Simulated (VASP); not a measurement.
# MgCd3 (Fm-3m) in VASP: a series of runs

The runs below take MgCd3 through single point, relaxation of cell and atoms, with PBEsol.

All numbers are computed with VASP 6.6.1; they aren't measurements. Logs are shortened: lines on timing, memory, paths and dates and some standing lists are left out, and cuts for length are marked.

## 1. The crystal as given

Symmetry: Fm-3m, No. 225, cubic system. Conventional cell: a = 7.021 Å, b = 7.021 Å, c = 7.021 Å, α = 90.00°, β = 90.00°, γ = 90.00°. Mg (site symmetry m-3m) has 8 Cd at 3.04 Å as nearest neighbours. Cd (site symmetry m-3m) has 8 Cd at 3.04 Å as nearest neighbours. Around Cd (site symmetry -43m) lie 4 Mg at 3.04 Å and 4 Cd at 3.04 Å.

The cell comes from a database or a generator and needn't be the stable form of this composition.

## 2. Single point, PBEsol

Input file INCAR:

```
SYSTEM = MgCd3
  ALGO = Normal
  EDIFF = 1E-6
  ENCUT = 520
  GGA = PS
  ISIF = 2
  ISMEAR = 1
  LASPH = .True.
  LCHARG = .False.
  LREAL = .False.
  LWAVE = .False.
  NBANDS = 27
  NELM = 100
  PREC = Accurate
  SIGMA = 0.1
```

Input file KPOINTS:

```
k-points
0
Gamma
  5 5 5
  0 0 0
```

Input file POSCAR:

```
MgCd3
1.0
    0.0000000000      3.5105187725      3.5105187725
    3.5105187725      0.0000000000      3.5105187725
    3.5105187725      3.5105187725      0.0000000000
Mg Cd
1 3
Direct
    0.5000000000      0.5000000000      0.5000000000
    0.0000000000      0.0000000000      0.0000000000
    0.2500000000      0.2500000000      0.2500000000
    0.7500000000      0.7500000000      0.7500000000
```

Potentials or basis: VASP PAW PBE potentials, release 64 (Mg, Cd).

The run is started by

```sh
> cat potpaw_PBE.64/Mg/POTCAR potpaw_PBE.64/Cd/POTCAR > POTCAR
> mpirun -np 1 vasp_std > vasp.out
```

OUTCAR:

```text
SYSTEM = MgCd3
   EDIFF = 1E-6
   ENCUT = 520
   GGA = PS
   ISIF = 2
   ISMEAR = 1
   LASPH = .True.
   LREAL = .False.
   NELM = 100
   PREC = Accurate

 ion  position               nearest neighbor table
   1  0.500  0.500  0.500-   3 3.04   3 3.04   3 3.04   3 3.04   4 3.04   4 3.04   4 3.04   4 3.04
                             2 3.51   2 3.51   2 3.51   2 3.51   2 3.51   2 3.51
   2  0.000  0.000  0.000-   4 3.04   4 3.04   4 3.04   3 3.04   4 3.04   3 3.04   3 3.04   3 3.04
                             1 3.51   1 3.51   1 3.51   1 3.51   1 3.51   1 3.51
   3  0.250  0.250  0.250-   2 3.04   2 3.04   2 3.04   1 3.04   2 3.04   1 3.04   1 3.04   1 3.04
                             4 3.51   4 3.51   4 3.51   4 3.51   4 3.51   4 3.51
   4  0.750  0.750  0.750-   1 3.04   1 3.04   1 3.04   1 3.04   2 3.04   2 3.04   2 3.04   2 3.04
                             3 3.51   3 3.51   3 3.51   3 3.51   3 3.51   3 3.51

  LATTYP: Found a face centered cubic cell.
 ALAT       =     7.0210375450

  Lattice vectors:

 A1 = (   0.0000000000,   3.5105187725,   3.5105187725)
 A2 = (   3.5105187725,   0.0000000000,   3.5105187725)
 A3 = (   3.5105187725,   3.5105187725,   0.0000000000)

Analysis of symmetry for initial positions (statically):
=====================================================================
 Subroutine PRICEL returns:
 Original cell was already a primitive cell.

 Routine SETGRP: Setting up the symmetry group for a
 face centered cubic supercell.

 Subroutine GETGRP returns: Found 48 space group operations
 (whereof 48 operations were pure point group operations)
 out of a pool of 48 trial point group operations.

The static configuration has the point symmetry O_h .

Analysis of symmetry for dynamics (positions and initial velocities):
=====================================================================
 Subroutine PRICEL returns:
 Original cell was already a primitive cell.

 Routine SETGRP: Setting up the symmetry group for a
 face centered cubic supercell.

 Subroutine GETGRP returns: Found 48 space group operations
 (whereof 48 operations were pure point group operations)
 out of a pool of 48 trial point group operations.

The dynamic configuration has the point symmetry O_h .

 Subroutine INISYM returns: Found 48 space group operations
 (whereof 48 operations are pure point group operations),
 and found     1 'primitive' translations

----------------------------------------------------------------------------------------

                                     Primitive cell

  volume of cell :      86.5255

  direct lattice vectors                    reciprocal lattice vectors
     0.000000000  3.510518773  3.510518773    -0.142429092  0.142429092  0.142429092
     3.510518773  0.000000000  3.510518773     0.142429092 -0.142429092  0.142429092
     3.510518773  3.510518773  0.000000000     0.142429092  0.142429092 -0.142429092

  length of vectors
     4.964623259  4.964623259  4.964623259     0.246694423  0.246694423  0.246694423

  position of ions in fractional coordinates (direct lattice)
     0.500000000  0.500000000  0.500000000
     0.000000000  0.000000000  0.000000000
     0.250000000  0.250000000  0.250000000
     0.750000000  0.750000000  0.750000000

  ion indices of the primitive-cell ions
   primitive index   ion index
                 1           1
                 2           2
                 3           3
                 4           4

----------------------------------------------------------------------------------------

 KPOINTS: k-points

Automatic generation of k-mesh.
 Grid dimensions read from file:
 generate k-points for:    5    5    5

 Generating k-lattice:

  Cartesian coordinates                     Fractional coordinates (reciprocal lattice)
    -0.028485818  0.028485818  0.028485818     0.200000000  0.000000000  0.000000000
     0.028485818 -0.028485818  0.028485818     0.000000000  0.200000000  0.000000000
     0.028485818  0.028485818 -0.028485818     0.000000000  0.000000000  0.200000000

  Length of vectors
     0.049338885  0.049338885  0.049338885

  Shift w.r.t. Gamma in fractional coordinates (k-lattice)
     0.000000000  0.000000000  0.000000000

 Subroutine IBZKPT returns following result:
 ===========================================

 Found     10 irreducible k-points:

 Following reciprocal coordinates:
            Coordinates               Weight
  0.000000  0.000000  0.000000      1.000000
  0.200000  0.000000  0.000000      8.000000
  0.400000  0.000000  0.000000      8.000000
  0.200000  0.200000  0.000000      6.000000
  0.400000  0.200000  0.000000     24.000000
 -0.400000  0.200000  0.000000     24.000000
 -0.200000  0.200000  0.000000     12.000000
  0.400000  0.400000  0.000000      6.000000
 -0.400000  0.400000  0.000000     12.000000
 -0.400000  0.400000  0.200000     24.000000
   k-points           NKPTS =     10   k-points in BZ     NKDIM =     10   number of bands    NBANDS=     27
   number of dos      NEDOS =    301   number of ions     NIONS =      4
   total plane-waves  NPLWV =  64000
   dimension x,y,z NGX =    40 NGY =   40 NGZ =   40
   dimension x,y,z NGXF=    80 NGYF=   80 NGZF=   80
   ions per type =               1   3
   NGX,Y,Z   is equivalent  to a cutoff of  13.39, 13.39, 13.39 a.u.
   NGXF,Y,Z  is equivalent  to a cutoff of  26.79, 26.79, 26.79 a.u.
 SYSTEM =  MgCd3
   PREC   = accura    normal or accurate (medium, high low for compatibility)
   ISTART =      0    job   : 0-new  1-cont  2-samecut
   ICHARG =      2    charge: 1-file 2-atom 10-const
   ISPIN  =      1    spin polarized calculation?
   LNONCOLLINEAR =      F non collinear calculations
   LSORBIT =      F    spin-orbit coupling
   LASPH  =      T    aspherical Exc in radial PAW
   ENCUT  =  520.0 eV  38.22 Ry    6.18 a.u.   9.23  9.23  9.23*2*pi/ulx,y,z
   NELM   =    100;   NELMIN=  2; NELMDL= -5     # of ELM steps
   EDIFF  = 0.1E-05   stopping-criterion for ELM
   LREAL  =      F    real-space projection
   EDIFFG = 0.1E-04   stopping-criterion for IOM
   NSW    =      0    number of steps for IOM
   IBRION =     -1    ionic relax: 0-MD 1-quasi-New 2-CG
   NFREE  =      0    steps in history (QN), initial steepest desc. (CG)
   ISIF   =      2    stress and relaxation
   ISYM   =      2    0-nonsym 1-usesym 2-fastsym
   POTIM  = 0.5000    time-step for ionic-motion
   TEBEG  =    0.0;   TEEND  =   0.0 temperature during run
   PSTRESS=    0.0 pullay stress
   NELECT =      38.0000    total number of electrons
   NUPDOWN=      -1.0000    fix difference up-down
   EMIN   =  10.00;   EMAX   =-10.00  energy-range for DOS
   EFERMI =   0.00;   METHOD = LEGACY
   ISMEAR =     1;   SIGMA  =   0.10  broadening in eV -4-tet -1-fermi 0-gaus
   EFERMI_NEDOS =   21; number of points for ismear=-14 and -15
   IALGO  =     38    algorithm
   IMIX   =      4    mixing-type and parameters
     AMIX     =   0.40;   BMIX     =  1.00
     AMIX_MAG =   1.60;   BMIX_MAG =  1.00
  volume/ion in A,a.u.               =      21.63       145.98
  Fermi-wavevector in a.u.,A,eV,Ry     =   1.244385  2.351546 21.068537  1.548494
  Thomas-Fermi vector in A             =   2.378654
   LORBIT       =      0    0 simple, 1 ext, 2 COOP (PROOUT), +10 PAW based schemes
   GGA     = PS    functional components
   LHFCALC =     F    Hartree Fock is set to
   AEXX    =    0.0000 exact exchange contribution
   IVDW    =     0    specifies the selected vdW correction
   LEPSILON=     F    determine dielectric tensor
   LRPA    =     F    only Hartree local field effects (RPA)
 non-spin polarized calculation
 Methfessel and Paxton  Order N= 1 SIGMA  =   0.10
  energy-cutoff  :      520.00
  volume of cell :       86.53
 maximum number of plane-waves:      2345
 NGX is ok and might be reduce to    40
   NGX = 19   NGY = 19   NGZ = 19

 number of electron      38.0000014 magnetization

 Free energy of the ion-electron system (eV)
  ---------------------------------------------------
  ext. energy  EPLUGINS =         0.00000000
  ---------------------------------------------------
  free energy    TOTEN  =        -5.39477635 eV

  energy without entropy =       -5.39642421  energy(sigma->0) =       -5.39532563

 E-fermi :   2.7624     XC(G=0): -10.5894

 val. band max:        2.7591282840   @ k =   0.4000   0.4000   0.0000
 cond. band min:       2.7804276572   @ k =   0.2000   0.2000   0.0000
 fundamental gap:      0.0212993732
 Fermi energy:         2.7623855737

 k-point     1 :       0.0000    0.0000    0.0000
  band No.  band energies     occupation
      1      -6.6104      2.00000
      2      -6.6104      2.00000
      3      -6.3511      2.00000
      4      -6.3511      2.00000
      5      -6.3511      2.00000
      6      -6.3119      2.00000
[... 19 lines left out ...]
     26       6.3984      0.00000
     27       6.3984      0.00000

 k-point     2 :       0.2000    0.0000    0.0000
  band No.  band energies     occupation
      1      -6.5440      2.00000
      2      -6.5440      2.00000
      3      -6.4852      2.00000
      4      -6.4341      2.00000
      5      -6.4341      2.00000
      6      -6.2033      2.00000
[... 19 lines left out ...]
     26       6.5909      0.00000
     27       8.9088      0.00000

 k-point     3 :       0.4000    0.0000    0.0000
  band No.  band energies     occupation
      1      -6.5020      2.00000
      2      -6.5020      2.00000
      3      -6.4694      2.00000
      4      -6.3753      2.00000
      5      -6.3753      2.00000
      6      -6.0987      2.00000
[... 19 lines left out ...]
     26       8.8319      0.00000
     27      11.8224      0.00000

 k-point     4 :       0.2000    0.2000    0.0000
  band No.  band energies     occupation
      1      -6.5611      2.00000
      2      -6.5254      2.00000
      3      -6.4866      2.00000
      4      -6.4866      2.00000
      5      -6.3694      2.00000
      6      -6.3191      2.00000
[... 19 lines left out ...]
     26       8.0006      0.00000
     27       8.0006      0.00000

 k-point     5 :       0.4000    0.2000    0.0000
  band No.  band energies     occupation
      1      -6.5537      2.00000
      2      -6.5156      2.00000
      3      -6.4678      2.00000
      4      -6.4471      2.00000
      5      -6.3955      2.00000
      6      -6.1871      2.00000
[... 19 lines left out ...]
     26       9.8350      0.00000
     27      11.5442      0.00000

 k-point     6 :      -0.4000    0.2000    0.0000
  band No.  band energies     occupation
      1      -6.5522      2.00000
      2      -6.5067      2.00000
      3      -6.4589      2.00000
      4      -6.3963      2.00000
      5      -6.3101      2.00000
      6      -6.2007      2.00000
[... 19 lines left out ...]
     26       8.5617      0.00000
     27      12.2437      0.00000

 k-point     7 :      -0.2000    0.2000    0.0000
  band No.  band energies     occupation
      1      -6.5596      2.00000
      2      -6.4679      2.00000
      3      -6.4521      2.00000
      4      -6.4468      2.00000
      5      -6.4436      2.00000
      6      -6.1927      2.00000
[... 19 lines left out ...]
     26      10.0256      0.00000
     27      10.7049      0.00000

 k-point     8 :       0.4000    0.4000    0.0000
  band No.  band energies     occupation
      1      -6.6184      2.00000
      2      -6.5198      2.00000
      3      -6.5198      2.00000
      4      -6.5000      2.00000
      5      -6.3265      2.00000
      6      -6.1319      2.00000
[... 19 lines left out ...]
     26      11.2575      0.00000
     27      11.3388      0.00000

 k-point     9 :      -0.4000    0.4000    0.0000
  band No.  band energies     occupation
      1      -6.5735      2.00000
      2      -6.5339      2.00000
      3      -6.5226      2.00000
      4      -6.5001      2.00000
      5      -6.2045      2.00000
      6      -6.1646      2.00000
[... 19 lines left out ...]
     26      11.0612      0.00000
     27      12.1656      0.00000

 k-point    10 :      -0.4000    0.4000    0.2000
  band No.  band energies     occupation
      1      -6.5585      2.00000
      2      -6.5186      2.00000
      3      -6.4808      2.00000
      4      -6.4735      2.00000
      5      -6.3223      2.00000
      6      -6.1844      2.00000
[... 19 lines left out ...]
     26       9.8297      0.00000
     27      11.2520      0.00000

------------------------ aborting loop because EDIFF is reached ----------------------------------------

  FORCE on cell =-STRESS in cart. coord.  units (eV):
  Direction    XX          YY          ZZ          XY          YZ          ZX
  --------------------------------------------------------------------------------------
  -------------------------------------------------------------------------------------
  Total       -0.9895037     -0.9895037     -0.9895037     -0.0000000      0.0000000      0.0000000
  in kB      -18.3224736    -18.3224736    -18.3224736     -0.0000000      0.0000000      0.0000000
  external PRESSURE =     -18.3224736 kB  Pullay stress =       0.0000000 kB

 VOLUME and BASIS-vectors are now :
 -----------------------------------------------------------------------------
  energy-cutoff  :      520.00
  volume of cell :       86.53
      direct lattice vectors                 reciprocal lattice vectors
     0.000000000  3.510518773  3.510518773    -0.142429092  0.142429092  0.142429092
     3.510518773  0.000000000  3.510518773     0.142429092 -0.142429092  0.142429092
     3.510518773  3.510518773  0.000000000     0.142429092  0.142429092 -0.142429092

 POSITION                                       TOTAL-FORCE (eV/Angst)
 -----------------------------------------------------------------------------------
      3.51052      3.51052      3.51052         0.000000      0.000000      0.000000
      0.00000      0.00000      0.00000         0.000000      0.000000      0.000000
      1.75526      1.75526      1.75526         0.000000      0.000000      0.000000
      5.26578      5.26578      5.26578        -0.000000     -0.000000     -0.000000
 -----------------------------------------------------------------------------------
    total drift:                               -0.000000     -0.000000      0.000000

  FREE ENERGIE OF THE ION-ELECTRON SYSTEM (eV)
  ---------------------------------------------------
  free  energy   TOTEN  =        -5.3947763493 eV

  energy  without entropy=       -5.3964242056  energy(sigma->0) =       -5.39532563
```

It took 19 s on 1 thread of Intel Xeon Platinum 8375C at 2.90GHz (Ice Lake), shared host; peak memory 0.24 GiB.

Results:

```yaml
Free_energy: -5.3948 eV
Pressure: -1.8 GPa
Band_gap_on_the_k_mesh: none (metal or under the smearing width)
```

Caveat: the PAW data sets were made with another functional, which shifts forces and pressure a little.

## 3. Relaxation of cell and atoms, PBEsol, target pressure -2 GPa, at which the enthalpy is minimised

This run uses another cell than the first one, of 22.19 Å³/atom, 1.026 times its volume.

Input file INCAR:

```
SYSTEM = MgCd3
PREC     = Accurate       ! precision mode
ENCUT    = 600            ! plane-wave cutoff, eV
EDIFF    = 1E-7           ! SCF threshold, eV
ISMEAR   = 1              ! smearing method
SIGMA    = 0.1            ! smearing width, eV
LREAL    = .FALSE.        ! projectors in reciprocal space
LASPH    = .TRUE.         ! aspherical terms in the spheres
NELM     = 100            ! most SCF steps
ALGO     = Normal         ! electronic algorithm
ISIF     = 3              ! what is computed and relaxed
LWAVE    = .FALSE.        ! write WAVECAR
LCHARG   = .FALSE.        ! write CHGCAR
GGA      = PS             ! functional
IBRION   = 2              ! ionic algorithm
NSW      = 80             ! ionic steps
EDIFFG   = -0.05          ! ionic threshold
PSTRESS  = -20.0
```

Input file KPOINTS:

```
Automatic mesh
0
G
  5 5 5
  0 0 0
```

Input file POSCAR:

```
MgCd3
1.0
    0.0000000000      3.5403250000      3.5403250000
    3.5403250000      0.0000000000      3.5403250000
    3.5403250000      3.5403250000      0.0000000000
Mg Cd
1 3
Direct
    0.5000000000      0.5000000000      0.5000000000
    0.0000000000      0.0000000000      0.0000000000
    0.2500000000      0.2500000000      0.2500000000
    0.7500000000      0.7500000000      0.7500000000
```

Potentials or basis: VASP PAW PBE potentials, release 64 (Mg, Cd).

The run is started by

```sh
> cat potpaw_PBE.64/Mg/POTCAR potpaw_PBE.64/Cd/POTCAR > POTCAR
> mpirun -np 1 vasp_std > vasp.out
```

Wall time 35 s (1 thread of Intel Xeon Platinum 8375C at 2.90GHz (Ice Lake), shared host); peak memory 0.25 GiB.

The run converged. Its results:

- Free energy: -5.3913 eV
- Relaxed volume: 21.72 Å³/atom
- Relaxed cell: a = 4.971 Å, b = 4.971 Å, c = 4.971 Å, α = 60.00°, β = 60.00°, γ = 60.00°
- Space group after relaxing (to 0.05 Å): Fm-3m (No. 225)
- Energy change on relaxing (the enthalpy is what falls): -7.6 meV/atom
- Ionic steps: 2
- Pressure after relaxing: -2.1 GPa
- Band gap on the k mesh: none (metal or under the smearing width)

Step by step:
| step | energy change (eV) | largest force (eV/Å) | pressure (GPa) | volume (Å³) |
| --- | --- | --- | --- | --- |
| 1 | 0.0000 | 0.0000 | -3.06 | 88.75 |
| 2 | -0.0305 | 0.0000 | -2.14 | 86.88 |

Final structure:
```yaml
crystal:
  lattice:
    - [0.00000, 3.51524, 3.51524]
    - [3.51524, 0.00000, 3.51524]
    - [3.51524, 3.51524, 0.00000]
  atoms:
    - { symbol: Mg, position: [0.50000, 0.50000, 0.50000] }
    - { symbol: Cd, position: [0.00000, 0.00000, 0.00000] }
    - { symbol: Cd, position: [0.25000, 0.25000, 0.25000] }
    - { symbol: Cd, position: [0.75000, 0.75000, 0.75000] }
```

Levels at points of the mesh, in eV from the Fermi level:
```tsv
k point	band 15	band 16	band 17	band 18	band 19	band 20	band 21	band 22	band 23
(0.00, 0.00, 0.00)	-8.37	-8.37	1.22	1.60	1.60	1.60	2.06	2.49	2.49
```

Caveat: the cell is relaxed towards a set pressure, so the enthalpy falls and the energy may rise; the PAW data sets were made with another functional, which shifts forces and pressure a little; the relaxation stopped at a loose force limit of 0.05 eV/Å, so its end isn't a converged minimum.
